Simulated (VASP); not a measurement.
# CeZn2Ni (P4/mmm) in VASP: notebook

Aim: see how the results for CeZn2Ni move with the level of theory and the settings. Levels: PW91, r2SCAN, SCAN. Tasks: band structure.

Program: VASP 6.6.1. These are calculated values, not measurements. Logs are shortened: lines on timing, memory, paths and dates and some standing lists are left out, and cuts for length are marked.

## (1) The crystal as given

Symmetry: P4/mmm, No. 123, tetragonal system. The conventional cell has a = 3.864 Å, b = 3.864 Å, c = 4.919 Å, α = 90.00°, β = 90.00°, γ = 90.00°. Ce (site symmetry 4/mmm) is surrounded by 4 Ni at 2.73 Å and 8 Zn at 3.13 Å. Zn (site symmetry mmm) has 4 Zn at 2.73 Å and 4 Ce at 3.13 Å and 4 Ni at 3.13 Å as nearest neighbours. Ni (site symmetry 4/mmm) has 4 Ce at 2.73 Å and 8 Zn at 3.13 Å as nearest neighbours.

The cell comes from a database or a generator and needn't be the stable form of this composition.

## (2) Band structure, PW91, collinear spin, ferromagnetic start

POSCAR reads:

```
CeZn2Ni
1.0
    3.8643900000      0.0000000000      0.0000000000
    0.0000000000      3.8643900000      0.0000000000
    0.0000000000      0.0000000000      4.9192680000
Ce Zn Ni
1 2 1
Direct
    0.0000000000      0.0000000000      0.0000000000
    0.0000000000      0.5000000000      0.5000000000
    0.5000000000      0.0000000000      0.5000000000
    0.5000000000      0.5000000000      0.0000000000
```

INCAR.step1 reads:

```
  PREC = Accurate
  ENCUT = 520
  EDIFF = 1E-6
  ISMEAR = -1
  SIGMA = 0.05
  LREAL = F
  LASPH = T
  NELM = 100
  ALGO = Normal
  ISIF = 2
  LWAVE = F
  LCHARG = T
  ISPIN = 2
  MAGMOM = 1 0 0 1
  LORBIT = 11
  LMAXMIX = 6
  GGA = 91
```

KPOINTS.step1 reads:

```
Automatic mesh
0
Gamma
  5 5 5
```

INCAR.step2 reads:

```
  PREC = Accurate
  ENCUT = 520
  EDIFF = 1E-6
  ISMEAR = 0
  SIGMA = 0.05
  LREAL = F
  LASPH = T
  NELM = 100
  ALGO = Normal
  ISIF = 2
  LWAVE = F
  LCHARG = F
  ISPIN = 2
  MAGMOM = 1 0 0 1
  LORBIT = 11
  LMAXMIX = 6
  GGA = 91
  ICHARG = 11
```

KPOINTS.step2 reads:

```
path GXMGZRAZ,XR,MA
15
line-mode
reciprocal
 0.0000000000  0.0000000000  0.0000000000  G
 0.0000000000  0.5000000000  0.0000000000  X

 0.0000000000  0.5000000000  0.0000000000  X
 0.5000000000  0.5000000000  0.0000000000  M

 0.5000000000  0.5000000000  0.0000000000  M
 0.0000000000  0.0000000000  0.0000000000  G

 0.0000000000  0.0000000000  0.0000000000  G
 0.0000000000  0.0000000000  0.5000000000  Z

 0.0000000000  0.0000000000  0.5000000000  Z
 0.0000000000  0.5000000000  0.5000000000  R

 0.0000000000  0.5000000000  0.5000000000  R
 0.5000000000  0.5000000000  0.5000000000  A

 0.5000000000  0.5000000000  0.5000000000  A
 0.0000000000  0.0000000000  0.5000000000  Z

 0.0000000000  0.5000000000  0.0000000000  X
 0.0000000000  0.5000000000  0.5000000000  R

 0.5000000000  0.5000000000  0.0000000000  M
 0.5000000000  0.5000000000  0.5000000000  A
```

Potentials or basis: VASP PAW PBE potentials, release 64 (Ce, Zn, Ni).

Started as:

```console
> cat potpaw_PBE.64/Ce/POTCAR potpaw_PBE.64/Zn/POTCAR potpaw_PBE.64/Ni/POTCAR > POTCAR
> cp INCAR.step1 INCAR
> cp KPOINTS.step1 KPOINTS
> mpirun -np 1 vasp_std > vasp.out
> cp INCAR.step2 INCAR
> cp KPOINTS.step2 KPOINTS
> mpirun -np 1 vasp_std > vasp.out
```

OUTCAR:

```text
PREC = Accurate
   ENCUT = 520
   EDIFF = 1E-6
   ISMEAR = 0
   LREAL = F
   LASPH = T
   NELM = 100
   ISIF = 2
   ISPIN = 2
   LORBIT = 11
   GGA = 91
   ICHARG = 11

 ion  position               nearest neighbor table
   1  0.000  0.000  0.000-   4 2.73   4 2.73   4 2.73   4 2.73
   2  0.000  0.500  0.500-   3 2.73   3 2.73   3 2.73   3 2.73
   3  0.500  0.000  0.500-   2 2.73   2 2.73   2 2.73   2 2.73
   4  0.500  0.500  0.000-   1 2.73   1 2.73   1 2.73   1 2.73

  LATTYP: Found a simple tetragonal cell.
 ALAT       =     3.8643900000
 C/A-ratio  =     1.2729740011

  Lattice vectors:

 A1 = (   3.8643900000,   0.0000000000,   0.0000000000)
 A2 = (   0.0000000000,   3.8643900000,   0.0000000000)
 A3 = (   0.0000000000,   0.0000000000,   4.9192680000)

Analysis of symmetry for initial positions (statically):
=====================================================================
 Subroutine PRICEL returns:
 Original cell was already a primitive cell.

 Routine SETGRP: Setting up the symmetry group for a
 simple tetragonal supercell.

 Subroutine GETGRP returns: Found 16 space group operations
 (whereof 16 operations were pure point group operations)
 out of a pool of 16 trial point group operations.

The static configuration has the point symmetry D_4h.

Analysis of symmetry for dynamics (positions and initial velocities):
=====================================================================
 Subroutine PRICEL returns:
 Original cell was already a primitive cell.

 Routine SETGRP: Setting up the symmetry group for a
 simple tetragonal supercell.

 Subroutine GETGRP returns: Found 16 space group operations
 (whereof 16 operations were pure point group operations)
 out of a pool of 16 trial point group operations.

The dynamic configuration has the point symmetry D_4h.

Analysis of structural, dynamic, and magnetic symmetry:
=====================================================================
 Subroutine PRICEL returns:
 Original cell was already a primitive cell.

 Routine SETGRP: Setting up the symmetry group for a
 simple tetragonal supercell.

 Subroutine GETGRP returns: Found 16 space group operations
 (whereof 16 operations were pure point group operations)
 out of a pool of 16 trial point group operations.

The overall configuration has the point symmetry D_4h.

 Subroutine INISYM returns: Found 16 space group operations
 (whereof 16 operations are pure point group operations),
[... 121 lines left out ...]
   IVDW    =     0    specifies the selected vdW correction
   LEPSILON=     F    determine dielectric tensor
   LRPA    =     F    only Hartree local field effects (RPA)
 spin polarized calculation
 Gauss-broadening in eV      SIGMA  =   0.05
  energy-cutoff  :      520.00
  volume of cell :       73.46
 maximum number of plane-waves:      2008
 NGX is ok and might be reduce to    30

 number of electron      45.9999982 magnetization       0.2828973

 Free energy of the ion-electron system (eV)
  ---------------------------------------------------
  ext. energy  EPLUGINS =         0.00000000
  ---------------------------------------------------
  free energy    TOTEN  =       -14.49960366 eV

  energy without entropy =      -14.49266828  energy(sigma->0) =      -14.49613597

 E-fermi :   5.6592     XC(G=0): -11.3204

 val. band max:        5.6589189610   @ k =   0.0000   0.2500   0.5000
 cond. band min:       5.6596864846   @ k =   0.0000   0.5000   0.0357
 fundamental gap:      0.0007675236
 Fermi energy:         5.6591723186

 spin component 1

 k-point     1 :       0.0000    0.0000    0.0000
  band No.  band energies     occupation
      1     -28.7593      1.00000
      2     -11.7251      1.00000
      3     -11.4535      1.00000
      4     -11.4535      1.00000
      5      -2.2687      1.00000
      6      -1.9040      1.00000
[... 733 lines left out ...]
     27       5.9411      0.00000
     28       5.9925      0.00000

 [... further k-points ...]

 spin component 2

 k-point     1 :       0.0000    0.0000    0.0000
  band No.  band energies     occupation
      1     -28.6417      1.00000
      2     -11.6354      1.00000
      3     -11.3527      1.00000
      4     -11.3527      1.00000
      5      -2.2590      1.00000
      6      -1.9030      1.00000
[... 733 lines left out ...]
     27       6.0760      0.00000
     28       6.1457      0.00000

 [... further k-points ...]

------------------------ aborting loop because EDIFF is reached ----------------------------------------

  FORCE on cell =-STRESS in cart. coord.  units (eV):
  Direction    XX          YY          ZZ          XY          YZ          ZX
  --------------------------------------------------------------------------------------
  -------------------------------------------------------------------------------------
  Total        1.8660715      1.8660715      3.5021940      0.0000000      0.0000000      0.0000000
  in kB       40.6983204     40.6983204     76.3815375      0.0000000      0.0000000      0.0000000
  external PRESSURE =      52.5927261 kB  Pullay stress =       0.0000000 kB

 VOLUME and BASIS-vectors are now :
 -----------------------------------------------------------------------------
  energy-cutoff  :      520.00
  volume of cell :       73.46
      direct lattice vectors                 reciprocal lattice vectors
     3.864390000  0.000000000  0.000000000     0.258773053  0.000000000  0.000000000
     0.000000000  3.864390000  0.000000000     0.000000000  0.258773053  0.000000000
     0.000000000  0.000000000  4.919268000     0.000000000  0.000000000  0.203282277

 POSITION                                       TOTAL-FORCE (eV/Angst)
 -----------------------------------------------------------------------------------
      0.00000      0.00000      0.00000         0.000000      0.000000      0.000000
      0.00000      1.93220      2.45963         0.000000      0.000000      0.000000
      1.93220      0.00000      2.45963         0.000000      0.000000      0.000000
      1.93220      1.93220      0.00000         0.000000      0.000000      0.000000
 -----------------------------------------------------------------------------------
    total drift:                                0.000000      0.000000     -0.000000

  FREE ENERGIE OF THE ION-ELECTRON SYSTEM (eV)
  ---------------------------------------------------
  free  energy   TOTEN  =       -14.4996036597 eV

  energy  without entropy=      -14.4926682780  energy(sigma->0) =      -14.49613597

 total charge

# of ion       s       p       d       f       tot
--------------------------------------------------
    1        2.079   5.646   1.057   0.992   9.773
    2        0.685   0.354   9.731   0.000  10.771
    3        0.685   0.354   9.731   0.000  10.771
    4        0.567   0.237   8.383   0.000   9.187
--------------------------------------------------
tot          4.016   6.592  28.903   0.992  40.503

 magnetization (x)

# of ion       s       p       d       f       tot
--------------------------------------------------
    1        0.000  -0.001   0.012   0.282   0.293
    2        0.001  -0.000   0.001   0.000   0.001
    3        0.001  -0.000   0.001   0.000   0.001
    4        0.002   0.003  -0.026   0.000  -0.020
--------------------------------------------------
tot          0.004   0.002  -0.012   0.282   0.276
```

Run time: 11 min. Hardware: 1 thread of Intel Xeon Platinum 8488C (Sapphire Rapids), shared host; peak memory 0.58 GiB.

What came out:

* Band gap along the path: none (metal or under the smearing width)
* Net moment: 0.28 μB per cell

Levels at the corners of the path, in eV from the Fermi level:
Spin up:
| point | band 20 | band 21 | band 22 | band 23 | band 24 | band 25 | band 26 | band 27 |
| --- | --- | --- | --- | --- | --- | --- | --- | --- |
| Γ | -1.79 | -0.66 | -0.50 | 0.07 | 0.15 | 0.15 | 0.18 | 0.18 |
| X | -1.78 | -1.45 | -1.33 | -0.63 | 0.05 | 0.27 | 0.30 | 0.41 |
| X | -1.78 | -1.45 | -1.33 | -0.63 | 0.05 | 0.27 | 0.30 | 0.42 |
| M | -2.08 | -1.90 | -1.90 | -1.82 | 0.12 | 0.22 | 0.22 | 0.37 |
| M | -2.08 | -1.90 | -1.90 | -1.82 | 0.12 | 0.22 | 0.22 | 0.39 |
| Γ | -1.79 | -0.66 | -0.50 | 0.07 | 0.15 | 0.15 | 0.18 | 0.18 |
| Γ | -1.79 | -0.66 | -0.50 | 0.07 | 0.15 | 0.15 | 0.18 | 0.18 |
| Z | -2.10 | -1.93 | -0.03 | 0.15 | 0.20 | 0.20 | 0.34 | 0.39 |
| Z | -2.10 | -1.93 | -0.03 | 0.15 | 0.20 | 0.20 | 0.34 | 0.39 |
| R | -1.84 | -1.65 | -1.41 | -0.86 | 0.28 | 0.31 | 0.40 | 0.44 |
| R | -1.84 | -1.65 | -1.41 | -0.86 | 0.28 | 0.31 | 0.40 | 0.44 |
| A | -1.81 | -1.33 | -0.83 | -0.69 | -0.69 | 0.19 | 0.19 | 0.26 |
| A | -1.81 | -1.33 | -0.83 | -0.69 | -0.69 | 0.19 | 0.20 | 0.26 |
| Z | -2.10 | -1.93 | -0.03 | 0.15 | 0.20 | 0.20 | 0.34 | 0.39 |
| X | -1.78 | -1.45 | -1.33 | -0.63 | 0.05 | 0.27 | 0.30 | 0.41 |
| R | -1.84 | -1.65 | -1.41 | -0.86 | 0.28 | 0.31 | 0.40 | 0.44 |
| M | -2.08 | -1.90 | -1.90 | -1.82 | 0.12 | 0.22 | 0.22 | 0.37 |
| A | -1.81 | -1.33 | -0.83 | -0.69 | -0.69 | 0.19 | 0.19 | 0.26 |
Spin down:
```tsv
point	band 19	band 20	band 21	band 22	band 23	band 24	band 25	band 26	band 27	band 28
Γ	-1.82	-1.82	-0.66	-0.44	0.21	0.28	0.28	0.33	0.33	0.50
X	-1.92	-1.80	-1.45	-1.29	-0.56	0.16	0.41	0.45	0.56	0.60
X	-1.92	-1.80	-1.45	-1.29	-0.56	0.16	0.41	0.45	0.57	0.59
M	-2.26	-2.10	-1.88	-1.88	-1.85	0.27	0.37	0.37	0.53	0.57
M	-2.26	-2.10	-1.88	-1.88	-1.85	0.27	0.37	0.37	0.53	0.59
Γ	-1.82	-1.82	-0.66	-0.44	0.21	0.28	0.28	0.33	0.33	0.50
Γ	-1.82	-1.82	-0.66	-0.44	0.21	0.28	0.28	0.33	0.33	0.50
Z	-2.12	-2.12	-1.94	0.10	0.29	0.35	0.35	0.50	0.54	0.54
Z	-2.12	-2.12	-1.94	0.10	0.29	0.35	0.35	0.50	0.54	0.54
R	-1.90	-1.77	-1.66	-1.42	-0.81	0.42	0.45	0.55	0.59	0.61
R	-1.90	-1.77	-1.66	-1.42	-0.81	0.42	0.45	0.55	0.59	0.61
A	-1.86	-1.84	-1.34	-0.78	-0.72	-0.72	0.34	0.34	0.42	0.42
A	-1.86	-1.84	-1.34	-0.78	-0.72	-0.72	0.34	0.34	0.42	0.42
Z	-2.12	-2.12	-1.94	0.10	0.29	0.35	0.35	0.50	0.54	0.54
X	-1.92	-1.80	-1.45	-1.29	-0.56	0.16	0.41	0.45	0.57	0.60
R	-1.90	-1.77	-1.66	-1.42	-0.81	0.42	0.45	0.55	0.59	0.61
M	-2.26	-2.10	-1.88	-1.88	-1.85	0.27	0.37	0.37	0.53	0.56
A	-1.86	-1.84	-1.34	-0.78	-0.72	-0.72	0.34	0.34	0.42	0.42
```

Caveat: the log is that of the step along the path at fixed density, whose energy, stress, charges and moments have no meaning; the magnetic or orbital state may not be the lowest; the PAW data sets were made with another functional, which shifts forces and pressure a little; spin-orbit coupling is left out, which moves the levels of the heavy elements; without U or exact exchange the f levels are misplaced, which can close gaps and shift moments and volumes.

## (3) Band structure, r2SCAN, collinear spin, ferromagnetic start

INCAR reads:

```
  PREC = Accurate
  ENCUT = 520
  EDIFF = 1E-6
  ISMEAR = -1
  SIGMA = 0.05
  LREAL = F
  LASPH = T
  NELM = 100
  ALGO = Normal
  ISIF = 2
  LWAVE = F
  LCHARG = F
  ISPIN = 2
  MAGMOM = 1 0 0 1
  LORBIT = 11
  LMAXMIX = 6
  METAGGA = R2SCAN
  LMIXTAU = T
```

KPOINTS reads:

```
Automatic mesh
0
Gamma
  5 5 5
```

POSCAR is that of step 2.

KPOINTS_OPT reads:

```
path GXMGZRAZ,XR,MA
15
line-mode
reciprocal
 0.0000000000  0.0000000000  0.0000000000  G
 0.0000000000  0.5000000000  0.0000000000  X

 0.0000000000  0.5000000000  0.0000000000  X
 0.5000000000  0.5000000000  0.0000000000  M

 0.5000000000  0.5000000000  0.0000000000  M
 0.0000000000  0.0000000000  0.0000000000  G

 0.0000000000  0.0000000000  0.0000000000  G
 0.0000000000  0.0000000000  0.5000000000  Z

 0.0000000000  0.0000000000  0.5000000000  Z
 0.0000000000  0.5000000000  0.5000000000  R

 0.0000000000  0.5000000000  0.5000000000  R
 0.5000000000  0.5000000000  0.5000000000  A

 0.5000000000  0.5000000000  0.5000000000  A
 0.0000000000  0.0000000000  0.5000000000  Z

 0.0000000000  0.5000000000  0.0000000000  X
 0.0000000000  0.5000000000  0.5000000000  R

 0.5000000000  0.5000000000  0.0000000000  M
 0.5000000000  0.5000000000  0.5000000000  A
```

Potentials or basis: VASP PAW PBE potentials, release 64 (Ce, Zn, Ni).

Started as:

```console
> cat potpaw_PBE.64/Ce/POTCAR potpaw_PBE.64/Zn/POTCAR potpaw_PBE.64/Ni/POTCAR > POTCAR
> mpirun -np 1 vasp_std > vasp.out
```

It took 26 min on 1 thread of Intel Xeon Platinum 8488C (Sapphire Rapids), shared host; peak memory 0.31 GiB.

Results (log left out):

```yaml
Free_energy: -60.7803 eV
Pressure: -2.0 GPa
Band_gap_along_the_path: none (metal or under the smearing width)
Net_moment: 0.00 μB per cell
Valence_electrons_inside_the_program's_atomic_spheres: Ce 9.79; Zn 10.76; Ni 9.24
```

Stress tensor (GPa, compression positive):
```
-2.21  0.00  0.00
 0.00 -2.21  0.00
 0.00  0.00 -1.60
```

Levels at the corners of the path, in eV from the Fermi level:
Spin up:
| point | band 20 | band 21 | band 22 | band 23 | band 24 | band 25 | band 26 | band 27 |
| --- | --- | --- | --- | --- | --- | --- | --- | --- |
| Γ | -1.87 | -0.69 | -0.61 | 0.19 | 0.24 | 0.24 | 0.29 | 0.29 |
| X | -1.85 | -1.56 | -1.41 | -0.65 | 0.15 | 0.39 | 0.42 | 0.50 |
| X | -1.85 | -1.56 | -1.41 | -0.65 | 0.15 | 0.39 | 0.41 | 0.50 |
| M | -2.20 | -1.92 | -1.92 | -1.87 | 0.18 | 0.31 | 0.31 | 0.46 |
| M | -2.20 | -1.92 | -1.92 | -1.87 | 0.18 | 0.31 | 0.31 | 0.46 |
| Γ | -1.87 | -0.69 | -0.61 | 0.19 | 0.24 | 0.24 | 0.29 | 0.29 |
| Γ | -1.87 | -0.69 | -0.61 | 0.19 | 0.24 | 0.24 | 0.29 | 0.29 |
| Z | -2.19 | -2.04 | 0.10 | 0.21 | 0.30 | 0.30 | 0.43 | 0.50 |
| Z | -2.19 | -2.04 | 0.10 | 0.21 | 0.30 | 0.30 | 0.43 | 0.50 |
| R | -1.91 | -1.75 | -1.46 | -0.96 | 0.39 | 0.42 | 0.52 | 0.52 |
| R | -1.91 | -1.75 | -1.46 | -0.96 | 0.39 | 0.42 | 0.52 | 0.52 |
| A | -1.86 | -1.42 | -0.97 | -0.68 | -0.68 | 0.30 | 0.30 | 0.37 |
| A | -1.86 | -1.42 | -0.97 | -0.68 | -0.68 | 0.30 | 0.30 | 0.37 |
| Z | -2.19 | -2.04 | 0.10 | 0.21 | 0.30 | 0.30 | 0.43 | 0.50 |
| X | -1.85 | -1.56 | -1.41 | -0.65 | 0.15 | 0.39 | 0.41 | 0.50 |
| R | -1.91 | -1.75 | -1.46 | -0.96 | 0.39 | 0.42 | 0.52 | 0.52 |
| M | -2.20 | -1.92 | -1.92 | -1.87 | 0.18 | 0.31 | 0.31 | 0.46 |
| A | -1.86 | -1.42 | -0.97 | -0.68 | -0.68 | 0.30 | 0.30 | 0.37 |
Spin down:
```tsv
point	band 21	band 22	band 23	band 24	band 25	band 26
Γ	-0.69	-0.61	0.19	0.24	0.24	0.29
X	-1.56	-1.41	-0.65	0.15	0.39	0.42
X	-1.56	-1.41	-0.65	0.15	0.39	0.41
M	-1.92	-1.92	-1.87	0.18	0.31	0.31
M	-1.92	-1.92	-1.87	0.18	0.31	0.31
Γ	-0.69	-0.61	0.19	0.24	0.24	0.29
Γ	-0.69	-0.61	0.19	0.24	0.24	0.29
Z	-2.04	0.10	0.21	0.30	0.30	0.43
Z	-2.04	0.10	0.21	0.30	0.30	0.43
R	-1.75	-1.46	-0.96	0.39	0.42	0.52
R	-1.75	-1.46	-0.96	0.39	0.42	0.52
A	-1.42	-0.97	-0.68	-0.68	0.30	0.30
A	-1.42	-0.97	-0.68	-0.68	0.30	0.30
Z	-2.04	0.10	0.21	0.30	0.30	0.43
X	-1.56	-1.41	-0.65	0.15	0.39	0.42
R	-1.75	-1.46	-0.96	0.39	0.42	0.52
M	-1.92	-1.92	-1.87	0.18	0.31	0.31
A	-1.42	-0.97	-0.68	-0.68	0.30	0.30
```

Caveat: the magnetic or orbital state may not be the lowest; the PAW data sets were made with another functional, which shifts forces and pressure a little; spin-orbit coupling is left out, which moves the levels of the heavy elements; without U or exact exchange the f levels are misplaced, which can close gaps and shift moments and volumes.

(Continued in part 2 of 2.)
